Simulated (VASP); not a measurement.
# GaCu3 (Pm-3m) in VASP: further runs

Runs on GaCu3. Level: r2SCAN. Tasks: single point.

All numbers are computed with VASP 6.6.1; they aren't measurements. Logs are shortened: lines on timing, memory, paths and dates and some standing lists are left out, and cuts for length are marked.

### Step 1. The cell of the first run

It takes space group Pm-3m (No. 221, cubic). The conventional cell has a = 3.573 Å, b = 3.573 Å, c = 3.573 Å, α = 90.00°, β = 90.00°, γ = 90.00°. Ga (site symmetry m-3m) has 12 Cu at 2.53 Å within 3.3 Å. Within 3.3 Å of Cu (site symmetry 4/mmm) lie 4 Ga at 2.53 Å and 8 Cu at 2.53 Å.

### Step 2. Single point, r2SCAN (11.41 Å³/atom)

Input file POSCAR:

```
GaCu3
1.0
    3.5733287425      0.0000000000      0.0000000000
    0.0000000000      3.5733287425      0.0000000000
    0.0000000000      0.0000000000      3.5733287425
Ga Cu
1 3
Direct
    0.0000000000      0.0000000000      0.0000000000
    0.5000000000      0.0000000000      0.5000000000
    0.5000000000      0.5000000000      0.0000000000
    0.0000000000      0.5000000000      0.5000000000
```

Input file INCAR.step1:

```
ALGO     = Normal         # electronic algorithm
EDIFF    = 1E-4           # SCF threshold, eV
ENCUT    = 520            # plane-wave cutoff, eV
GGA      = PE             # functional
ISMEAR   = 0              # smearing method
LASPH    = True           # aspherical terms in the spheres
LCHARG   = False          # write CHGCAR
LREAL    = False          # projectors in reciprocal space
LWAVE    = True           # write WAVECAR
NBANDS   = 31             # bands
NELM     = 80             # most SCF steps
PREC     = Accurate       # precision mode
SIGMA    = 0.1            # smearing width, eV
```

Input file INCAR.step2:

```
ALGO     = Normal         # electronic algorithm
EDIFF    = 1E-7           # SCF threshold, eV
ENCUT    = 520            # plane-wave cutoff, eV
ISIF     = 2              # what is computed and relaxed
ISMEAR   = 0              # smearing method
ISTART   = 1            
LASPH    = True           # aspherical terms in the spheres
LCHARG   = False          # write CHGCAR
LMIXTAU  = True         
LREAL    = False          # projectors in reciprocal space
LWAVE    = False          # write WAVECAR
METAGGA  = R2SCAN         # meta-GGA
NBANDS   = 31             # bands
NELM     = 80             # most SCF steps
PREC     = Accurate       # precision mode
SIGMA    = 0.1            # smearing width, eV
```

Input file KPOINTS:

```
k-points
0
Gamma
  12 12 12
```

Potentials or basis: VASP PAW PBE potentials, release 64 (Ga_d, Cu).

Command:

```bash
$ cat potpaw_PBE.64/Ga_d/POTCAR potpaw_PBE.64/Cu/POTCAR > POTCAR
$ cp INCAR.step1 INCAR
$ mpirun -np 1 vasp_std > vasp.out
$ cp INCAR.step2 INCAR
$ mpirun -np 1 vasp_std > vasp.out
```

OUTCAR:

```text
EDIFF = 1E-7
   ENCUT = 520
   ISIF = 2
   ISMEAR = 0
   ISTART = 1
   LASPH = True
   LREAL = False
   METAGGA = R2SCAN
   NELM = 80
   PREC = Accurate

 ion  position               nearest neighbor table
   1  0.000  0.000  0.000-   2 2.53   3 2.53   4 2.53   2 2.53   4 2.53   3 2.53   4 2.53   4 2.53
                             2 2.53   3 2.53   2 2.53   3 2.53
   2  0.500  0.000  0.500-   1 2.53   3 2.53   4 2.53   1 2.53   3 2.53   3 2.53   4 2.53   3 2.53
                             1 2.53   4 2.53   1 2.53   4 2.53
   3  0.500  0.500  0.000-   1 2.53   2 2.53   4 2.53   2 2.53   4 2.53   1 2.53   2 2.53   2 2.53
                             1 2.53   4 2.53   4 2.53   1 2.53
   4  0.000  0.500  0.500-   1 2.53   2 2.53   3 2.53   1 2.53   3 2.53   1 2.53   2 2.53   1 2.53
                             2 2.53   3 2.53   3 2.53   2 2.53

  LATTYP: Found a simple cubic cell.
 ALAT       =     3.5733287425

  Lattice vectors:

 A1 = (   3.5733287425,   0.0000000000,   0.0000000000)
 A2 = (   0.0000000000,   3.5733287425,   0.0000000000)
 A3 = (   0.0000000000,   0.0000000000,   3.5733287425)

Analysis of symmetry for initial positions (statically):
=====================================================================
 Subroutine PRICEL returns:
 Original cell was already a primitive cell.

 Routine SETGRP: Setting up the symmetry group for a
 simple cubic supercell.

 Subroutine GETGRP returns: Found 48 space group operations
 (whereof 48 operations were pure point group operations)
 out of a pool of 48 trial point group operations.

The static configuration has the point symmetry O_h .

Analysis of symmetry for dynamics (positions and initial velocities):
=====================================================================
 Subroutine PRICEL returns:
 Original cell was already a primitive cell.

 Routine SETGRP: Setting up the symmetry group for a
 simple cubic supercell.

 Subroutine GETGRP returns: Found 48 space group operations
 (whereof 48 operations were pure point group operations)
 out of a pool of 48 trial point group operations.

The dynamic configuration has the point symmetry O_h .

 Subroutine INISYM returns: Found 48 space group operations
 (whereof 48 operations are pure point group operations),
 and found     1 'primitive' translations

----------------------------------------------------------------------------------------

                                     Primitive cell

  volume of cell :      45.6267

  direct lattice vectors                    reciprocal lattice vectors
     3.573328743  0.000000000  0.000000000     0.279851106  0.000000000  0.000000000
     0.000000000  3.573328743  0.000000000     0.000000000  0.279851106  0.000000000
     0.000000000  0.000000000  3.573328743     0.000000000  0.000000000  0.279851106

  length of vectors
     3.573328743  3.573328743  3.573328743     0.279851106  0.279851106  0.279851106

  position of ions in fractional coordinates (direct lattice)
     0.000000000  0.000000000  0.000000000
     0.500000000  0.000000000  0.500000000
     0.500000000  0.500000000  0.000000000
     0.000000000  0.500000000  0.500000000

  ion indices of the primitive-cell ions
   primitive index   ion index
                 1           1
                 2           2
                 3           3
                 4           4

----------------------------------------------------------------------------------------

 KPOINTS: k-points

Automatic generation of k-mesh.
 Grid dimensions read from file:
 generate k-points for:   12   12   12

 Generating k-lattice:

  Cartesian coordinates                     Fractional coordinates (reciprocal lattice)
     0.023320925  0.000000000  0.000000000     0.083333333  0.000000000  0.000000000
     0.000000000  0.023320925  0.000000000     0.000000000  0.083333333  0.000000000
     0.000000000  0.000000000  0.023320925     0.000000000  0.000000000  0.083333333

  Length of vectors
     0.023320925  0.023320925  0.023320925

  Shift w.r.t. Gamma in fractional coordinates (k-lattice)
     0.000000000  0.000000000  0.000000000

 Subroutine IBZKPT returns following result:
 ===========================================

 Found     84 irreducible k-points:

 Following reciprocal coordinates:
            Coordinates               Weight
  0.000000  0.000000  0.000000      1.000000
  0.083333  0.000000  0.000000      6.000000
  0.166667  0.000000  0.000000      6.000000
  0.250000  0.000000  0.000000      6.000000
  0.333333  0.000000  0.000000      6.000000
  0.416667  0.000000  0.000000      6.000000
[... 16 lines left out ...]
  0.333333  0.333333  0.000000     12.000000
  0.416667  0.333333  0.000000     24.000000
 [... further k-points ...]
   k-points           NKPTS =     84   k-points in BZ     NKDIM =     84   number of bands    NBANDS=     31
   number of dos      NEDOS =    301   number of ions     NIONS =      4
   total plane-waves  NPLWV =  21952
   dimension x,y,z NGX =    28 NGY =   28 NGZ =   28
   dimension x,y,z NGXF=    56 NGYF=   56 NGZF=   56
   ions per type =               1   3
   NGX,Y,Z   is equivalent  to a cutoff of  13.03, 13.03, 13.03 a.u.
   NGXF,Y,Z  is equivalent  to a cutoff of  26.05, 26.05, 26.05 a.u.
 SYSTEM =  unknown system
   PREC   = accura    normal or accurate (medium, high low for compatibility)
   ISTART =      1    job   : 0-new  1-cont  2-samecut
   ICHARG =      0    charge: 1-file 2-atom 10-const
   ISPIN  =      1    spin polarized calculation?
   LNONCOLLINEAR =      F non collinear calculations
   LSORBIT =      F    spin-orbit coupling
   LASPH  =      T    aspherical Exc in radial PAW
   ENCUT  =  520.0 eV  38.22 Ry    6.18 a.u.   6.64  6.64  6.64*2*pi/ulx,y,z
   NELM   =     80;   NELMIN=  2; NELMDL=  0     # of ELM steps
   EDIFF  = 0.1E-06   stopping-criterion for ELM
   LREAL  =      F    real-space projection
   EDIFFG = 0.1E-05   stopping-criterion for IOM
   NSW    =      0    number of steps for IOM
   IBRION =     -1    ionic relax: 0-MD 1-quasi-New 2-CG
   NFREE  =      0    steps in history (QN), initial steepest desc. (CG)
   ISIF   =      2    stress and relaxation
   ISYM   =      2    0-nonsym 1-usesym 2-fastsym
   POTIM  = 0.5000    time-step for ionic-motion
   TEBEG  =    0.0;   TEEND  =   0.0 temperature during run
   PSTRESS=    0.0 pullay stress
   NELECT =      46.0000    total number of electrons
   NUPDOWN=      -1.0000    fix difference up-down
   EMIN   =  10.00;   EMAX   =-10.00  energy-range for DOS
   EFERMI =   0.00;   METHOD = LEGACY
   ISMEAR =     0;   SIGMA  =   0.10  broadening in eV -4-tet -1-fermi 0-gaus
   EFERMI_NEDOS =   21; number of points for ismear=-14 and -15
   IALGO  =     38    algorithm
   IMIX   =      4    mixing-type and parameters
     AMIX     =   0.40;   BMIX     =  1.00
     AMIX_MAG =   1.60;   BMIX_MAG =  1.00
  volume/ion in A,a.u.               =      11.41        76.98
  Fermi-wavevector in a.u.,A,eV,Ry     =   1.641551  3.102082 36.663494  2.694691
  Thomas-Fermi vector in A             =   2.732003
   LORBIT       =      0    0 simple, 1 ext, 2 COOP (PROOUT), +10 PAW based schemes
   METAGGA = R2SCAN    functional components
   LHFCALC =     F    Hartree Fock is set to
   AEXX    =    0.0000 exact exchange contribution
   IVDW    =     0    specifies the selected vdW correction
   LEPSILON=     F    determine dielectric tensor
   LRPA    =     F    only Hartree local field effects (RPA)
 non-spin polarized calculation
 Gauss-broadening in eV      SIGMA  =   0.10
  energy-cutoff  :      520.00
  volume of cell :       45.63
 maximum number of plane-waves:      1253
 NGX is ok and might be reduce to    28
   NGX = 13   NGY = 13   NGZ = 13

 number of electron      45.9999927 magnetization

 Free energy of the ion-electron system (eV)
  ---------------------------------------------------
  ext. energy  EPLUGINS =         0.00000000
  ---------------------------------------------------
  free energy    TOTEN  =       -44.20791941 eV

  energy without entropy =      -44.20184581  energy(sigma->0) =      -44.20488261

 E-fermi :   8.8607     XC(G=0): -14.4139

 val. band max:        8.8456752049   @ k =   0.4167   0.2500   0.1667
 cond. band min:       8.8741839941   @ k =   0.5000   0.2500   0.2500
 fundamental gap:      0.0285087892
 Fermi energy:         8.8606667778

 k-point     1 :       0.0000    0.0000    0.0000
  band No.  band energies     occupation
      1      -6.7615      2.00000
      2      -6.7615      2.00000
      3      -6.6944      2.00000
      4      -6.6944      2.00000
      5      -6.6944      2.00000
      6      -3.2796      2.00000
[... 23 lines left out ...]
     30      20.1762      0.00000
     31      21.8448      0.00000

 k-point     2 :       0.0833    0.0000    0.0000
  band No.  band energies     occupation
      1      -6.7600      2.00000
      2      -6.7553      2.00000
      3      -6.6946      2.00000
      4      -6.6946      2.00000
      5      -6.6939      2.00000
      6      -3.1925      2.00000
[... 23 lines left out ...]
     30      19.8652      0.00000
     31      21.4446      0.00000

 k-point     3 :       0.1667    0.0000    0.0000
  band No.  band energies     occupation
      1      -6.7558      2.00000
      2      -6.7386      2.00000
      3      -6.6949      2.00000
      4      -6.6949      2.00000
      5      -6.6925      2.00000
      6      -2.9327      2.00000
[... 23 lines left out ...]
     30      18.9649      0.00000
     31      20.5304      0.00000

 k-point     4 :       0.2500    0.0000    0.0000
  band No.  band energies     occupation
      1      -6.7502      2.00000
      2      -6.7161      2.00000
      3      -6.6954      2.00000
      4      -6.6954      2.00000
      5      -6.6907      2.00000
      6      -2.5054      2.00000
[... 23 lines left out ...]
     30      18.9405      0.00000
     31      19.5086      0.00000

 k-point     5 :       0.3333    0.0000    0.0000
  band No.  band energies     occupation
      1      -6.7445      2.00000
      2      -6.6958      2.00000
      3      -6.6958      2.00000
      4      -6.6939      2.00000
      5      -6.6888      2.00000
      6      -1.9264      2.00000
[... 23 lines left out ...]
     30      18.6087      0.00000
     31      21.2452      0.00000
[... 542 lines left out ...]
     30      20.0923      0.00000
     31      21.0371      0.00000

 k-point    22 :       0.5000    0.2500    0.0000
  band No.  band energies     occupation
      1      -6.7269      2.00000
      2      -6.7141      2.00000
      3      -6.6946      2.00000
      4      -6.6899      2.00000
      5      -6.6443      2.00000
      6      -0.2045      2.00000
[... 23 lines left out ...]
     30      20.3528      0.00000
     31      21.5753      0.00000

 k-point    23 :       0.3333    0.3333    0.0000
  band No.  band energies     occupation
      1      -6.7321      2.00000
      2      -6.7105      2.00000
      3      -6.6932      2.00000
      4      -6.6918      2.00000
      5      -6.6467      2.00000
      6      -0.6945      2.00000
[... 23 lines left out ...]
     30      19.3145      0.00000
     31      22.2018      0.00000

 k-point    24 :       0.4167    0.3333    0.0000
  band No.  band energies     occupation
      1      -6.7391      2.00000
      2      -6.7071      2.00000
      3      -6.6935      2.00000
      4      -6.6916      2.00000
      5      -6.6321      2.00000
      6      -0.1163      2.00000
[... 23 lines left out ...]
     30      19.7535      0.00000
     31      21.0794      0.00000

 [... further k-points ...]
[... 5 lines left out ...]
  --------------------------------------------------------------------------------------
  -------------------------------------------------------------------------------------
  Total        3.1934702      3.1934702      3.1934702      0.0000000      0.0000000      0.0000000
  in kB      112.1384444    112.1384444    112.1384444      0.0000000      0.0000000      0.0000000
  external PRESSURE =     112.1384444 kB  Pullay stress =       0.0000000 kB

 VOLUME and BASIS-vectors are now :
 -----------------------------------------------------------------------------
  energy-cutoff  :      520.00
  volume of cell :       45.63
      direct lattice vectors                 reciprocal lattice vectors
     3.573328743  0.000000000  0.000000000     0.279851106  0.000000000  0.000000000
     0.000000000  3.573328743  0.000000000     0.000000000  0.279851106  0.000000000
     0.000000000  0.000000000  3.573328743     0.000000000  0.000000000  0.279851106

 POSITION                                       TOTAL-FORCE (eV/Angst)
 -----------------------------------------------------------------------------------
      0.00000      0.00000      0.00000         0.000000      0.000000      0.000000
      1.78666      0.00000      1.78666         0.000000      0.000000      0.000000
      1.78666      1.78666      0.00000         0.000000      0.000000      0.000000
      0.00000      1.78666      1.78666         0.000000      0.000000      0.000000
 -----------------------------------------------------------------------------------
    total drift:                                0.000000      0.000000      0.000000

  FREE ENERGIE OF THE ION-ELECTRON SYSTEM (eV)
  ---------------------------------------------------
  free  energy   TOTEN  =       -44.2079194113 eV

  energy  without entropy=      -44.2018458053  energy(sigma->0) =      -44.20488261
```

It took 5 min on 1 thread of Intel Xeon Platinum 8488C (Sapphire Rapids), shared host; peak memory 0.23 GiB.

What came out:

```yaml
Free_energy: -44.2079 eV
Pressure: 11.2 GPa
Band_gap_on_the_k_mesh: zero (bands 23 and 24 overlap by 5.73 eV)
```

Levels at points of the mesh, in eV from the Fermi level:
| k point | band 20 | band 21 | band 22 | band 23 | band 24 | band 25 | band 26 | band 27 |
| --- | --- | --- | --- | --- | --- | --- | --- | --- |
| (0.00, 0.00, 0.00) | -2.10 | -2.10 | -0.54 | -0.54 | -0.54 | 4.53 | 5.79 | 5.79 |
| (0.50, 0.00, 0.00) | -3.03 | -2.60 | -2.10 | 3.89 | 3.89 | 5.03 | 5.03 | 5.88 |
| (0.50, 0.50, 0.00) | -2.86 | -2.65 | -2.43 | -1.22 | -1.22 | 6.57 | 7.69 | 8.27 |
| (0.50, 0.50, 0.50) | -3.00 | -2.30 | -2.30 | -2.30 | -1.64 | 0.43 | 2.65 | 2.65 |

Caveat: the cell stands under pressure; the PAW data sets were made with another functional, which shifts forces and pressure a little.

(Part 1 of 3 ends here.)

The gap in the log of VASP goes by the Fermi energy; the results here count the filled bands.